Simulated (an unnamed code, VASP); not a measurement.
# MoSe2: VASP beside the unnamed code, part 3 of 3

Wanted: the spread between two codes on one cell, functional and k mesh. The cell is taken from a series of runs on this material, whose earlier steps may have relaxed, scaled, displaced or heated it; both programs get it as it stands.

VASP 6.6.1 and the unnamed code.

So far: Set-up; VASP: zone-centre phonons, LDA.

### Step 3. The unnamed code: zone-centre phonons, LDA

Level of this step: the unnamed code beside VASP: Kohn-Sham DFT, plane waves, LDA (unnamed code).

The unnamed code runs on its PAW soft_1 files.

The same cell, functional (in two slightly different forms) and mesh now go to the unnamed code, which takes its cutoff from its data sets.

File input.yaml:

```yaml
crystal:
  lattice:
    - [3.1772885923, 0.0, 0.0]
    - [-1.5886442962, 2.7516126361, 0.0]
    - [0.0, 0.0, 11.985257294]
  atoms:
    - { symbol: Se, position: [0.3333333333, 0.6666666667, 0.6109919356] }
    - { symbol: Se, position: [0.6666666667, 0.3333333333, 0.1109919356] }
    - { symbol: Se, position: [0.3333333333, 0.6666666667, 0.8890080644] }
    - { symbol: Se, position: [0.6666666667, 0.3333333333, 0.3890080644] }
    - { symbol: Mo, position: [0.3333333333, 0.6666666667, 0.25] }
    - { symbol: Mo, position: [0.6666666667, 0.3333333333, 0.75] }
kpoints:
  mp_grid: { grid: [12, 12, 3] }
hamiltonian:
  xc: lda
  pseudopotentials: { kind: paw, paw: { folder: soft_1 }, xc_functional: pbe }
scf:
  occupations: { method: fixed }
output:
  eigenvalues: true
phonons:
  method: dfpt
  dielectric: true
  rigid_motions: translations
```

The run is started by

```sh
$ dft run input.yaml --threads 8 --pin off --max-ram 16384MiB --backend cpu --events-out ev --progress --plain --runs-dir out
```

Numbers of over 12 decimals in the logs are rounded to 6 here.

Output:

```text
Engine: dft, aarch64-unknown-linux-gnu
Pseudopotentials: kind: paw
Pseudopotential: Se, paw, valence charge 16, recommended cutoff 420 eV (normal), soft_1/Se.paw
Pseudopotential: Mo, paw, valence charge 14, recommended cutoff 420 eV (normal), soft_1/Mo.paw
Functional definition: SPW92
  exchange = slater_x
  correlation = pw_c
Crystal: 6 atoms, lattice volume = 104.783 Å³
Basis set: ecut = 420 eV, 2069 PW (Γ), exchange–correlation on 48×48×180 points (8 copies of the dense FFT grid, shifted against one another)
Bands: 56, of which v1, the nominal top of the filled ones, is band 46 counted from 1 (45 counted from 0)
Symmetry: 24 space group operations
k-points: 121 of 432 (irreducible under 2 space group operations, time reversal used)
Non-local potential: Se, projectors of the file, l = 0: 2, l = 1: 2, l = 2: 3, l = 3: 1
Non-local potential: Mo, projectors of the file, l = 0: 3, l = 1: 2, l = 2: 2, l = 3: 1
PAW form: soft (Blöchl's): semilocal exchange-correlation on the pseudo side does not see the compensation charge
PAW frozen core: Se, regenerated for the run's functional, and the local potential with it (the file was generated under x = pbe(κ = 0.804, μ = 0.219515), c = pbe(β = 0.066725))
PAW frozen core: Mo, regenerated for the run's functional, and the local potential with it (the file was generated under x = pbe(κ = 0.804, μ = 0.219515), c = pbe(β = 0.066725))
PAW one-centre angular grid: Se, 590 points (default); XC on 64 Gauss nodes
PAW one-centre angular grid: Mo, 590 points (default); XC on 64 Gauss nodes
Initial density: superposition of atomic densities (chi_scale 0.1, normalization cell, long waves kept (reshape's long-wave potential 0.06 eV rms))
Initial wavefunctions: pseudopotential atomic-orbital guess
Functional: x = slater, c = lda
SCF iter   1: F=—  HF=-31224.791612 eV  |F-HF|=—  |Δ(HF+E_count)|=         —  Δρ=4.69e-2  dr2=7.07e0  ethr=3.10e-3  ⟨swp⟩=4.6  Hψ=20798  notcnv=0  defer=829
preconditioner: auto → Resta (q_TF=auto, 2.670 Å⁻¹)  ε∞=6.6  [insulator: Δε(μ)=0.250 eV  Ē_g=9.219 eV  n_scr=40 (ndim 8)  ℏωp=21.8 eV  f_vac=0.000  ε∞_Penn≈6.6]
SCF iter   2: F=—  HF=-31223.490810 eV  |F-HF|=—  |Δ(HF+E_count)|=    1.30e0  Δρ=2.97e-2  dr2=1.54e0  ethr=3.10e-3  ⟨swp⟩=2.1  Hψ=9509  notcnv=0  defer=480
SCF iter   3: F=—  HF=-31223.072628 eV  |F-HF|=—  |Δ(HF+E_count)|=   4.18e-1  Δρ=1.47e-2  dr2=7.40e-1  ethr=1.68e-3  ⟨swp⟩=2.3  Hψ=9866  notcnv=0  defer=563
SCF iter   4: F=—  HF=-31222.972103 eV  |F-HF|=—  |Δ(HF+E_count)|=   1.01e-1  Δρ=3.63e-3  dr2=1.45e-2  ethr=8.05e-4  ⟨swp⟩=2.0  Hψ=8039  notcnv=0  defer=872
SCF iter   5: F=—  HF=-31222.969368 eV  |F-HF|=—  |Δ(HF+E_count)|=   2.73e-3  Δρ=7.94e-4  dr2=1.81e-3  ethr=1.58e-5  ⟨swp⟩=2.0  Hψ=12383  notcnv=0  defer=963
SCF iter   6: F=—  HF=-31222.968850 eV  |F-HF|=—  |Δ(HF+E_count)|=   5.18e-4  Δρ=4.37e-4  dr2=2.64e-4  ethr=1.97e-6  ⟨swp⟩=2.0  Hψ=11719  notcnv=0  defer=948
SCF iter   7: F=—  HF=-31222.968858 eV  |F-HF|=—  |Δ(HF+E_count)|=   8.01e-6  Δρ=1.27e-4  dr2=5.59e-5  ethr=2.87e-7  ⟨swp⟩=2.0  Hψ=8265  notcnv=0  defer=670
SCF iter   8: F=—  HF=-31222.968856 eV  |F-HF|=—  |Δ(HF+E_count)|=   2.45e-6  Δρ=3.91e-5  dr2=2.46e-6  ethr=6.08e-8  ⟨swp⟩=2.0  Hψ=7468  notcnv=0  defer=259
SCF iter   9: F=—  HF=-31222.968856 eV  |F-HF|=—  |Δ(HF+E_count)|=   2.04e-7  Δρ=6.88e-6  dr2=7.04e-8  ethr=2.68e-9  ⟨swp⟩=2.0  Hψ=8212  notcnv=0  defer=259
SCF iter  10: F=—  HF=-31222.968856 eV  |F-HF|=—  |Δ(HF+E_count)|=   3.71e-9  Δρ=1.97e-6  dr2=2.43e-9  ethr=7.65e-11  ⟨swp⟩=2.0  Hψ=7616  notcnv=0  defer=259
SCF iter  11: F=—  HF=-31222.968856 eV  |F-HF|=—  |Δ(HF+E_count)|=  2.55e-11  Δρ=3.49e-7  dr2=1.00e-10  ethr=2.64e-12  ⟨swp⟩=2.0  Hψ=8720  notcnv=0  defer=259
SCF iter  12: F=-31222.968856 eV  HF=-31222.968856 eV  |F-HF|=1.09e-11  |Δ(HF+E_count)|=  2.55e-11  Δρ=7.75e-8  dr2=1.32e-11  ethr=1.00e-12  ⟨swp⟩=12.9  Hψ=37341  notcnv=0
SCF 1 converged in 12 iterations: F = -31222.968856 eV  dr2 = 1.32e-11
  greatest PAW one-centre occupation: 1.000 electrons in one spin orbital (limit 2), on the Se atom at site 3 (counted from 0), in its partial waves of l = 2
NSCF: frozen V_eff on 20 k-points
DFPT response loops at Γ: preconditioner auto → Resta (q_TF=auto, 2.670 Å⁻¹)  ε∞=12.7 (no band partly filled); β = 1.00, the filter's whole step (`scf.mixing.beta` (0.50) is not read by the response loops at its default; to damp them type it under 1.00, their step now; it binds the ground state too); Broyden in place of MSR1
── the response to a field inside a basis, on 12×12×4 k-points: an SCF that follows is theirs, and a resumed run solves both again ──
Bands: 47, of which v1, the nominal top of the filled ones, is band 46 counted from 1 (45 counted from 0)
k-points: 84 of 576 (irreducible under 8 space group operations)
Initial density: handed on by an earlier stage of this run
Initial wavefunctions: pseudopotential atomic-orbital guess (no wavefunctions were taken with the density)
Eigensolver: Dense (84 Hₖ)
SCF iter   1: F=—  HF=-31222.771897 eV  |F-HF|=—  |Δ(HF+E_count)|=         —  Δρ=5.37e-4  dr2=9.66e-5  ethr=1.00e-1
preconditioner: auto → Resta (q_TF=auto, 2.670 Å⁻¹)  ε∞=10.5  [insulator: Δε(μ)=0.452 eV  Ē_g=7.062 eV  n_scr=40 (ndim 8)  ℏωp=21.8 eV  f_vac=0.007  ε∞_Penn≈10.5]
SCF iter   2: F=—  HF=-31222.771916 eV  |F-HF|=—  |Δ(HF+E_count)|=   1.88e-5  Δρ=3.12e-4  dr2=3.66e-5  ethr=1.05e-7
SCF iter   3: F=—  HF=-31222.771926 eV  |F-HF|=—  |Δ(HF+E_count)|=   9.87e-6  Δρ=5.21e-5  dr2=4.66e-6  ethr=3.98e-8
SCF iter   4: F=—  HF=-31222.771925 eV  |F-HF|=—  |Δ(HF+E_count)|=   9.58e-7  Δρ=1.95e-5  dr2=4.34e-7  ethr=5.07e-9
SCF iter   5: F=-31222.771925 eV  HF=-31222.771925 eV  |F-HF|=1.58e-8  |Δ(HF+E_count)|=   8.04e-9  Δρ=6.37e-6  dr2=3.19e-8  ethr=4.72e-10
SCF 1 converged in 5 iterations: F = -31222.771925 eV  dr2 = 3.19e-8
  greatest PAW one-centre occupation: 1.000 electrons in one spin orbital (limit 2), on the Se atom at site 0 (counted from 0), in its partial waves of l = 2
DFPT response loops at Γ: preconditioner auto → Resta (q_TF=auto, 2.670 Å⁻¹)  ε∞=11.5 (no band partly filled); β = 1.00, the filter's whole step (`scf.mixing.beta` (0.50) is not read by the response loops at its default; to damp them type it under 1.00, their step now; it binds the ground state too); Broyden in place of MSR1
SCF converged after 12 iterations
Free energy (F): -31222.968856 eV
Harris-Foulkes:  -31222.968856 eV  (|F-HF|=1.09e-11)
Internal energy: -31222.968856 eV  (E = F + TS)
E sigma→0 (E₀):  -31222.968856 eV
Fermi energy:    14.696922 eV
--- Per-component energies (eV) ---
  E_band       = -1457.995104
  E_kinetic    = 1305.518842
  E_local      = -11166.369191  (includes V_loc(G=0)·N_el)
  E_nonlocal   = -1093.418197
  E_hartree    = 5705.385946
  E_xc         = -697.225668
  E_vxc        = -811.024155  (∫ρ·V_xc dr)
  E_paw        = -14383.286806  (= ΣΔE_a)
  E_vpaw       = -1103.472955  (= ΣTr[D̂ρ^β])
  E_aug_tail   = -0.001392  (compensation charges beyond the density's cutoff)
  E_ewald      = -10903.387460
  E_core_change = 9.815071  (= ΣΔE_core)
  E_smearing   = -0.000000  (= −TS)
  E_closure    = -0.000000  (closes the sum)
  Σ components = -31222.968856   (vs F -31222.968856, Δ=0.00e0)
--- Band table (eV; the first three rows and the last of 121) ---
  k-point 0: bands = [... 42 lower, 13.0736, 13.0736, 14.3589, 14.6969, 17.1324, 17.1324, 17.1983, 17.1983, ... 6 higher]
  k-point 1: bands = [... 42 lower, 13.0422, 13.0422, 14.5166, 14.6594, 17.1301, 17.1301, 17.1475, 17.1475, ... 6 higher]
  k-point 2: bands = [... 42 lower, 12.9813, 13.0489, 14.3678, 14.4288, 16.9581, 16.9787, 16.9941, 17.0072, ... 6 higher]
  k-point 120: bands = [... 42 lower, 11.9823, 12.4562, 13.4686, 13.6513, 15.7049, 16.0312, 16.5761, 16.8048, ... 6 higher]
--- Phonons (Γ-DFPT): 4 representative perturbations + reference, on 121 of 432 k-points (Σ response iterations 15) ---
  k mesh reduced under 2 symmetry operations, with k and −k counted as one. Each operation leaves every solved perturbation unchanged. A smaller set is not considered because the run solves the response to a homogeneous field
  ASR residual: 1.484e-4 → 0.000e0 eV/Å²; symmetrization residual: 2.265e-5 eV/Å²
  ASR residual per site (eV/Å²): 1.52e-5 1.52e-5 1.52e-5 1.52e-5 1.48e-4 1.48e-4
  Γ frequencies (cm⁻¹): 0.00 0.00 0.00 48.79 48.79 86.91 174.56 174.56 180.34 180.34 250.63 264.28 297.77 297.77 298.57 298.57 363.01 370.18
  ε∞ (high-frequency dielectric tensor):
       17.911822     0.000000    -0.000000
        0.000000    17.911822    -0.000000
       -0.000000    -0.000000    12.979010
  ε⁰ (static dielectric tensor: ions relaxed, cell fixed):
       18.597669     0.000000    -0.000000
        0.000000    18.597669    -0.000000
       -0.000000    -0.000000    13.278488
  ε⁰ − ε∞ (ionic part):
        0.685848     0.000000     0.000000
        0.000000     0.685848    -0.000000
        0.000000    -0.000000     0.299478
  softest optical mode at Γ: 48.79 cm⁻¹; the repairs (sum rule, projections) moved no ω² at Γ by more than (1.35 cm⁻¹)²
  Born effective charges Z* (e; rows j = field, columns β = displacement):
    site 0:
         0.98558    0.00000   -0.00000
         0.00000    0.98558   -0.00000
        -0.00000   -0.00000    0.79185
    site 1:
         0.98558    0.00000    0.00000
         0.00000    0.98558   -0.00000
         0.00000   -0.00000    0.79185
    site 2:
         0.98558    0.00000    0.00000
         0.00000    0.98558   -0.00000
         0.00000   -0.00000    0.79185
    site 3:
         0.98558    0.00000   -0.00000
         0.00000    0.98558   -0.00000
        -0.00000   -0.00000    0.79185
    site 4:
        -1.97117   -0.00000   -0.00000
        -0.00000   -1.97117    0.00000
        -0.00000    0.00000   -1.58370
    site 5:
[...]
Z* charge neutrality: 1.983e-2 e pre-enforcement
  solved inside a basis spanned on kpoints, on 12×12×4 k-points, its susceptibility summed on 16×16×4: ε∞ is read to err by 1.0e-1, Z* by 2.5e-2 e (field_mesh: kpoints solves on kpoints); Z* is corrected for what the basis lacks
  optical modes at Γ without the LO–TO term, one row a degenerate level:
      ω (cm⁻¹)  modes    IR ((D/Å)²/amu)
[...]
optical modes at Γ + LO–TO along q̂ = [1.0000, 0.0000, 0.0000]:
      ω (cm⁻¹)  modes    IR ((D/Å)²/amu)
[...]
optical modes at Γ + LO–TO along q̂ = [0.0000, 1.0000, 0.0000]:
      ω (cm⁻¹)  modes    IR ((D/Å)²/amu)
[...]
optical modes at Γ + LO–TO along q̂ = [0.0000, 0.0000, 1.0000]:
      ω (cm⁻¹)  modes    IR ((D/Å)²/amu)
[...]
174.56      2             0.0000
        180.34      2             0.0000
        250.63      1             0.0000
        264.28      1             0.0000
        297.77      2             0.0000
        298.57      2             6.0073
        367.18      1             1.9388
        370.18      1             0.0000
```

Elapsed: 2.3 min, on 8 threads of Arm Neoverse V1, shared host; peak memory 3.1 GiB.

Reading the cycles: dr2 is the Hartree energy of the density residual (eV), the measure of convergence; HF is the Harris–Foulkes estimate of the energy, which meets the free energy F at convergence.

### Step 4. Differences

Known differences besides the potentials themselves: the two LDA forms differ slightly; fixed occupations in the unnamed code, narrow Gaussian smearing in VASP; VASP's response is taken on the typed mesh, the unnamed code refines its own for the field response alone; the data sets hold 92 valence electrons in the unnamed code (on its PAW soft_1 files) and 52 in VASP; the cutoff is 420 eV in the unnamed code and 500 eV in VASP; VASP's log shows a relativistic correction to its local exchange, the unnamed code's none. Total energies have different zeros and are not compared.

Both answers:

```csv
quantity,unnamed code,VASP,difference
ε∞ xx,17.91,17.94,-0.15 %
ε∞ yy,17.91,17.94,-0.15 %
ε∞ zz,12.98,13.12,-1.06 %
Born charge of Se1 (mean of the diagonal) (e),0.92,0.93,-0.01
Born charge of Mo5 (mean of the diagonal) (e),-1.84,-1.86,+0.01
optical mode 1 to 2 (cm⁻¹),48.8,48.5,+0.3
optical mode 3 (cm⁻¹),86.9,86.8,+0.14 %
optical mode 4 to 5 (cm⁻¹),174.6,175.2,-0.36 %
optical mode 6 to 7 (cm⁻¹),180.3,181.0,-0.38 %
optical mode 8 (cm⁻¹),250.6,252.1,-0.57 %
optical mode 9 (cm⁻¹),264.3,265.6,-0.50 %
optical mode 10 to 11 (cm⁻¹),297.8,298.6,-0.28 %
optical mode 12 to 13 (cm⁻¹),298.6,299.4,-0.29 %
optical mode 14 (cm⁻¹),363.0,365.2,-0.59 %
optical mode 15 (cm⁻¹),370.2,372.6,-0.66 %
```

Modes are paired by rising frequency, not by their patterns, so a pair may set unlike modes beside each other; they are those without the splitting of longitudinal modes.

### Step 5. What came out

```
r.m.s. difference of the optical zone-centre modes, each program's sorted by frequency (zone-centre phonons, LDA) : 1.1 cm⁻¹
difference in ε∞ zz (zone-centre phonons, LDA)                                                                    : -1.1 %
```

**Reading.** The r.m.s. difference of the optical zone-centre modes, each program's sorted by frequency is 1.1 cm⁻¹ (zone-centre phonons, LDA). The data sets hold unlike numbers of valence electrons (92 in the unnamed code and 52 in VASP), so part of the differences may come from the potentials. Among the rows given in per cent, the largest difference of the zone-centre phonons, LDA pair is in ε∞ zz, -1.1 %. Such differences can come from data sets, numerical settings and the points named under the comparisons, not from the functional's error against experiment.

[Lines on the potential files, build, host, timing and source positions are cut from VASP's logs without a mark.]

[Logs are printed without paths, hosts, clocks, repeated set-up lines and the standing remarks that a program may print on its own settings, such as how far it seeks lower states.]

[Hosts, paths, dates, database ids (printed as entryN), source tags and the programs' standing remarks are cut or masked in the printed files.]

[VASP runs that did not converge can be left out without a line of their own.]
